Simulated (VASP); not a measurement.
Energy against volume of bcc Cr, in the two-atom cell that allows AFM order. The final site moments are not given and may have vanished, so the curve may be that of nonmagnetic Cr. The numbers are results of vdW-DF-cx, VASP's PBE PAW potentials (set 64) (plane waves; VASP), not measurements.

| V (Å³/atom) | E (eV/atom) |
|---|---|
| 10.482 | -6.88144 |
| 10.816 | -6.91228 |
| 11.151 | -6.92255 |
| 11.485 | -6.91507 |
| 11.820 | -6.89232 |

Problem. Fit a third-order Birch-Murnaghan equation of state.

Solution. 
```json
{
 "volume_per_atom": "11.17 Å³/atom",
 "bulk_modulus": "281 GPa",
 "pressure_derivative_of_the_bulk_modulus": "3.97",
 "lattice_constant_a": "2.816 Å"
}
```

Measured: a 2.877 Å at 0 K (computed value off by -2.1 %), as given by H. Levämäki et al., Physical Review B (2014), arXiv:1402.3671 [corrected for temperature and zero-point phonon effects].

The crystal is bcc Cr in a two-atom cell. It was relaxed first, which changed the volume by -6 %.
